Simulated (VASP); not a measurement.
# Lattice of SbAs across functionals and dispersion corrections

How much does the cell of SbAs depend on the functional? The levels: LDA, PBEsol, r2SCAN, r2SCAN + rVV10, r2SCAN + D4, AM05, optB88-vdW and HSE06. LASPH is on for some levels and off for others; the table marks which. The start is a computed cell from the Materials Project.

Calculated with VASP 6.6.1; LDA; plane waves and PAW (Sb, As), in the first sound run; inputs show where later runs differ.

## Step 1: The starting structure

Before any relaxation, the start is as follows. Symmetry: R3m, No. 160, trigonal system. Conventional cell: a = 4.065 Å, b = 4.065 Å, c = 11.150 Å, α = 90.00°, β = 90.00°, γ = 120.00°. Nearest to Sb lie 6 As at 2.73 to 3.30 Å. As has 6 Sb at 2.73 to 3.30 Å nearest. Farther neighbours are not listed.

Structure file:

```
Sb As
1.0
     2.03271    1.17359    3.71659
    -2.03271    1.17359    3.71659
     0.00000   -2.34718    3.71659
Sb As
1 1
Cartesian
  0.0000 0.0000 2.5544
  0.0000 0.0000 8.5954
```

## Step 2: Relaxation with LDA, k-mesh 8×8×8

The start need not lie at this functional's minimum. ISIF = 3 frees volume, shape and positions, and EDIFFG sets the threshold on forces and stress at which the search stops. LDA, the lowest rung, knows the local density alone.

The input, INCAR:

```
SYSTEM = SbAs
PREC = Accurate
ENCUT = 520
EDIFF = 1E-06
NELM = 100
ISMEAR = -1
SIGMA = 0.05
LREAL = .FALSE.
ALGO = Normal
GGA = CA
NBANDS = 11
LORBIT = 11
LWAVE = .FALSE.
LCHARG = .FALSE.
KPAR = 2
IBRION = 2
NSW = 60
ISIF = 3
EDIFFG = -0.01
```

The input, POSCAR:

```
SbAs
1.0
    2.0327141219      1.1735880455      3.7165943000
   -2.0327141219      1.1735880455      3.7165943000
    0.0000000000     -2.3471760909      3.7165943000
Sb As
1 1
Direct
    0.2290984100      0.2290984100      0.2290984100
    0.7708995900      0.7708995900      0.7708995900
```

The input, KPOINTS:

```
Automatic mesh
0
Gamma
8 8 8
0 0 0
```

PAW data sets: Sb and As (PBE family, release 64).

Started as:

```bash
mpirun -np 2 vasp_std
```

The program printed:

```text
[banner, memory and clock lines left out]
running    2 mpi-ranks, on    1 nodes
 distrk:  each k-point on    1 cores,    2 groups
 distr:  one band on    1 cores,    1 groups

 POSCAR found type information on POSCAR SbAs
 POSCAR found :  2 types and       2 ions
|                                                                             |
|               ----> ADVICE to this user running VASP <----                  |
|                                                                             |
|     You enforced a specific xc type in the INCAR file but a different       |
|     [... a line on the potential file left out ...]
|     I HOPE YOU KNOW WHAT YOU ARE DOING!                                     |
|                                                                             |

 LDA part: xc-table for (Slater(with rela. corr.)+CA(PZ))
 , standard interpolation
 POSCAR, INCAR and KPOINTS ok, starting setup
 FFT: planning ... GRIDC
 FFT: planning ... GRID_SOFT
 FFT: planning ... GRID
 WAVECAR not read
 entering main loop
       N       E                     dE             d eps       ncg     rms          rms(c)
DAV:   1     0.337112626706E+02    0.33711E+02   -0.38731E+03  1430   0.738E+02
DAV:   2    -0.823494975865E+01   -0.41946E+02   -0.40561E+02  1990   0.112E+02
DAV:   3    -0.102874769083E+02   -0.20525E+01   -0.20451E+01  1718   0.290E+01
DAV:   4    -0.103037451786E+02   -0.16268E-01   -0.16267E-01  1649   0.309E+00
DAV:   5    -0.103038959400E+02   -0.15076E-03   -0.15076E-03  1678   0.320E-01    0.294E+00
DAV:   6    -0.102212013821E+02    0.82695E-01   -0.29069E-01  1514   0.183E+00    0.179E+00
DAV:   7    -0.102123484702E+02    0.88529E-02   -0.29760E-02  1700   0.909E-01    0.682E-01
DAV:   8    -0.102098685565E+02    0.24799E-02   -0.40846E-03  1517   0.313E-01    0.814E-02
DAV:   9    -0.102098091787E+02    0.59378E-04   -0.65315E-04  1613   0.135E-01    0.365E-02
DAV:  10    -0.102098098005E+02   -0.62179E-06   -0.30617E-05  1637   0.349E-02    0.166E-02
DAV:  11    -0.102098101463E+02   -0.34575E-06   -0.10550E-05  1586   0.133E-02    0.443E-03
DAV:  12    -0.102098100988E+02    0.47474E-07   -0.80699E-07   808   0.514E-03
   1 F= -.10209810E+02 E0= -.10208987E+02  d E =-.102098E+02
 curvature:   0.00 expect dE= 0.000E+00 dE for cont linesearch  0.000E+00
 trial: gam= 0.00000 g(F)=  0.753E-03 g(S)=  0.531E-01 ort = 0.000E+00 (trialstep = 0.100E+01)
 search vector abs. value=  0.539E-01
 bond charge predicted
       N       E                     dE             d eps       ncg     rms          rms(c)
DAV:   1    -0.102942576109E+02   -0.84447E-01   -0.17663E+00  1472   0.641E+00    0.116E+00
DAV:   2    -0.102474648562E+02    0.46793E-01   -0.59423E-02  1511   0.140E+00    0.629E-01
DAV:   3    -0.102285543111E+02    0.18911E-01   -0.39948E-02  1457   0.948E-01    0.157E-01
DAV:   4    -0.102281398414E+02    0.41447E-03   -0.10926E-03  1679   0.192E-01    0.112E-01
DAV:   5    -0.102280537325E+02    0.86109E-04   -0.10821E-04  1589   0.596E-02    0.419E-02
DAV:   6    -0.102280520734E+02    0.16591E-05   -0.85949E-06  1550   0.188E-02    0.358E-03
DAV:   7    -0.102280516753E+02    0.39809E-06   -0.13718E-06   907   0.630E-03
   2 F= -.10228052E+02 E0= -.10226900E+02  d E =-.182416E-01
[... from here on, the cycles between the ionic steps are left out ...]
   3 F= -.10230526E+02 E0= -.10229481E+02  d E =-.207164E-01
   4 F= -.10243495E+02 E0= -.10242293E+02  d E =-.129688E-01
   5 F= -.10253750E+02 E0= -.10252076E+02  d E =-.232235E-01
   6 F= -.10254649E+02 E0= -.10253094E+02  d E =-.241223E-01
   7 F= -.10255260E+02 E0= -.10254093E+02  d E =-.611529E-03
   8 F= -.10256008E+02 E0= -.10254700E+02  d E =-.135955E-02
   9 F= -.10256733E+02 E0= -.10255658E+02  d E =-.724286E-03
 trial-energy change:   -0.000724  1 .order   -0.000714   -0.001187   -0.000241
 step:   1.5301(harm=  1.5540)  dis= 0.00392  next Energy=   -10.256761 (dE=-0.753E-03)
 bond charge predicted
       N       E                     dE             d eps       ncg     rms          rms(c)
DAV:   1    -0.102567753779E+02   -0.42630E-04   -0.14913E-03  1607   0.220E-01    0.193E-02
DAV:   2    -0.102567664446E+02    0.89333E-05   -0.45337E-05  1538   0.443E-02    0.109E-02
DAV:   3    -0.102567621704E+02    0.42742E-05   -0.13153E-05  1688   0.190E-02    0.206E-03
DAV:   4    -0.102567622047E+02   -0.34281E-07   -0.11738E-06   950   0.720E-03
  10 F= -.10256762E+02 E0= -.10255727E+02  d E =-.753925E-03
 curvature:  -0.98 expect dE=-0.205E-04 dE for cont linesearch -0.124E-07
 trial: gam=-0.03368 g(F)=  0.197E-05 g(S)=  0.189E-04 ort = 0.392E-05 (trialstep = 0.130E+01)
 search vector abs. value=  0.220E-04
 reached required accuracy - stopping structural energy minimisation
```

Wall time 2 min (2 MPI ranks of AMD EPYC 7R43, shared host); peak memory 0.36 GiB.

Lines that name or quote the potential files are left out of all logs, and their timing lines are given in words.

From OUTCAR (step 2):

```text
ion  position               nearest neighbor table
   1  0.229  0.229  0.229-   2 2.73   2 2.73   2 2.73   2 3.30   2 3.30   2 3.30
   2  0.771  0.771  0.771-   1 2.73   1 2.73   1 2.73   1 3.30   1 3.30   1 3.30

  LATTYP: Found a trigonal (rhomboedric) cell.
 ALAT       =     4.3957148216
 COS(alpha) =     0.5723154261

 Subroutine GETGRP returns: Found  6 space group operations
 (whereof  6 operations were pure point group operations)

The static configuration has the point symmetry C_3v.

 Found     65 irreducible k-points:

   k-points           NKPTS =     65   k-points in BZ     NKDIM =     65   number of bands    NBANDS=     11

   dimension x,y,z NGX =    36 NGY =   36 NGZ =   36
   dimension x,y,z NGXF=    72 NGYF=   72 NGZF=   72

   ENCUT  =  520.0 eV  38.22 Ry    6.18 a.u.   8.17  8.17  8.17*2*pi/ulx,y,z

   NELECT =      10.0000    total number of electrons

 k-points in reciprocal lattice and weights: Automatic mesh
   0.00000000  0.00000000  0.00000000       0.002
   0.12500000  0.00000000  0.00000000       0.012
   0.25000000  0.00000000  0.00000000       0.012
   0.37500000  0.00000000  0.00000000       0.012
   0.50000000  0.00000000  0.00000000       0.006
   0.12500000  0.12500000  0.00000000       0.012
   0.25000000  0.12500000  0.00000000       0.023
   0.37500000  0.12500000  0.00000000       0.023
   0.50000000  0.12500000  0.00000000       0.023
[...]
-0.37500000  0.50000000  0.37500000       0.012
   0.50000000  0.50000000  0.50000000       0.002

 average (electrostatic) potential at core
       1 -86.0120       2 -47.8891

 E-fermi :   6.8000

 k-point     1 :       0.0000    0.0000    0.0000
  band No.  band energies     occupation
      1      -7.3063      2.00000
      2       1.5890      2.00000
      3       4.5608      2.00000
      4       4.7258      2.00000
      5       4.7258      2.00000
      6       9.1837      0.00000
      7       9.8838      0.00000
      8       9.8838      0.00000
      9      12.3644      0.00000
     10      12.3644      0.00000
    ...

 k-point     2 :       0.1250    0.0000    0.0000
  band No.  band energies     occupation
      1      -7.1175      2.00000
      2       0.7759      2.00000
      3       4.5808      2.00000
      4       4.6874      2.00000
      5       5.0790      2.00000
      6       8.9943      0.00000
      7       9.3796      0.00000
      8       9.4014      0.00000
      9      11.8130      0.00000
     10      12.3854      0.00000
    ...

 k-point     3 :       0.2500    0.0000    0.0000
  band No.  band energies     occupation
      1      -6.5602      2.00000
      2      -0.8316      2.00000
      3       4.5993      2.00000
      4       4.6252      2.00000
      5       5.5705      2.00000
      6       8.1916      0.00000
      7       8.3560      0.00000
      8       8.4095      0.00000
      9      12.1925      0.00000
     10      12.9903      0.00000
    ...

  Total       -0.0146276     -0.0146276     -0.0188302      0.0000000     -0.0000000     -0.0000000
  in kB       -0.4751607     -0.4751607     -0.6116765      0.0000000     -0.0000000     -0.0000000
  external PRESSURE =      -0.5206659 kB  Pullay stress =       0.0000000 kB

  energy-cutoff  :      520.00
  volume of cell :       49.32
      direct lattice vectors                 reciprocal lattice vectors
     2.022818794  1.167874976  3.479684283     0.247179827  0.142709340  0.095794131
    -2.022818794  1.167874976  3.479684283    -0.247179827  0.142709340  0.095794131
    -0.000000000 -2.335749951  3.479684283     0.000000000 -0.285418680  0.095794131

 POSITION                                       TOTAL-FORCE (eV/Angst)
 -----------------------------------------------------------------------------------
     -0.00000      0.00000      2.44266        -0.000000      0.000000      0.004521
     -0.00000      0.00000      7.99637         0.000000     -0.000000     -0.004521
 -----------------------------------------------------------------------------------
    total drift:                               -0.000000      0.000000      0.000376

  FREE ENERGIE OF THE ION-ELECTRON SYSTEM (eV)
  ---------------------------------------------------
  free  energy   TOTEN  =       -10.2567622047 eV

  energy  without entropy=      -10.2546914384  energy(sigma->0) =      -10.25572682

 reached required accuracy - stopping structural energy minimisation

 total charge
# of ion       s       p       d       tot
------------------------------------------
    1        1.239   1.115   0.047   2.401
    2        1.303   1.394   0.039   2.737
--------------------------------------------------
tot          2.543   2.509   0.086   5.137

[... 3 further parts left out ...]
```

CONTCAR:

```
SbAs
   1.00000000000000
     2.0228187944778186    1.1678749755467313    3.4796842833175812
    -2.0228187944778186    1.1678749755467313    3.4796842833175812
    -0.0000000000000000   -2.3357499510004160    3.4796842833195902
  Sb              As
     1     1
Direct
     0.2339925789324781    0.2339925789324781    0.2339925789324780
     0.7660054210675198    0.7660054210675198    0.7660054210675200
```

The k-mesh is coarse for a metal. The PAW data sets were made with PBE, though LDA sets exist; this is a small mismatch. The run keeps the 6 symmetry operations of its start, so it cannot find a distortion of lower symmetry.

Relaxation path:

```
step  energy less that of the first step (eV)  largest force (eV/Å)  pressure (GPa)  volume (Å³)
   1                                   0.0000                0.0884           -2.55        53.20
   2                                  -0.0182                0.4460            1.34        50.00
   3                                  -0.0207                0.3517            0.27        50.79
   4                                  -0.0337                0.2214            0.27        50.18
   5                                  -0.0439                0.0602            0.74        48.53
   6                                  -0.0448                0.0056            0.59        48.89
   7                                  -0.0455                0.0871           -0.74        49.73
   8                                  -0.0462                0.0546           -0.18        49.37
   9                                  -0.0469                0.0071           -0.08        49.33
  10                                  -0.0470                0.0045           -0.05        49.32
```

```
conventional cell, symmetrised  before   after  change
                         a (Å)   4.065   4.046  -0.5 %
                         b (Å)   4.065   4.046  -0.5 %
                         c (Å)  11.150  10.439  -6.4 %
              volume (Å³/atom)   26.60   24.66  -7.3 %
```

The atoms that moved most (Å, as changes of fractional coordinates times the final cell):

```
atom     dx     dy      dz  length
 Sb1  0.000  0.000   0.051   0.051
 As2  0.000  0.000  -0.051   0.051
```

The relaxed structure:

```xyz
2
Lattice="2.0228 1.1679 3.4797 -2.0228 1.1679 3.4797 0.0000 -2.3357 3.4797" Properties=species:S:1:pos:R:3 pbc="T T T"
Sb    0.0000    0.0000    2.4427
As    0.0000    0.0000    7.9964
```

Numbers from this step:

| Quantity | Value |
| --- | --- |
| electrons | 10 |
| bands | 11 |
| irreducible k-points | 65 |
| symmetry operations | 6 |
| free energy (TOTEN) | -10.26 eV |
| energy at zero smearing | -10.26 eV |
| Fermi energy | 6.8 eV |
| pressure | -0.05207 GPa |
| metallic | yes |
| SCF cycles over all ionic steps | 64 |

It ends with a largest force of 0.005 eV/Å and a pressure of -0.05 GPa. The conventional cell has a = 4.046 and c = 10.439 Å.

[end of part 1 of 4]

[Lines on the potential files, build, host, timing and source positions are cut from VASP's logs without a mark.]

[Logs are printed without paths, hosts, clocks, repeated set-up lines and the standing remarks that a program may print on its own settings, such as how far it seeks lower states.]

[Hosts, paths, dates, database ids (printed as entryN), source tags and the programs' standing remarks are cut or masked in the printed files.]

[A measured line is paired with the nearest computed mode of its activity, which favours agreement.]

[In band tables of VASP the shares of atoms and orbitals are scaled to a sum of 1 inside the atoms' spheres.]
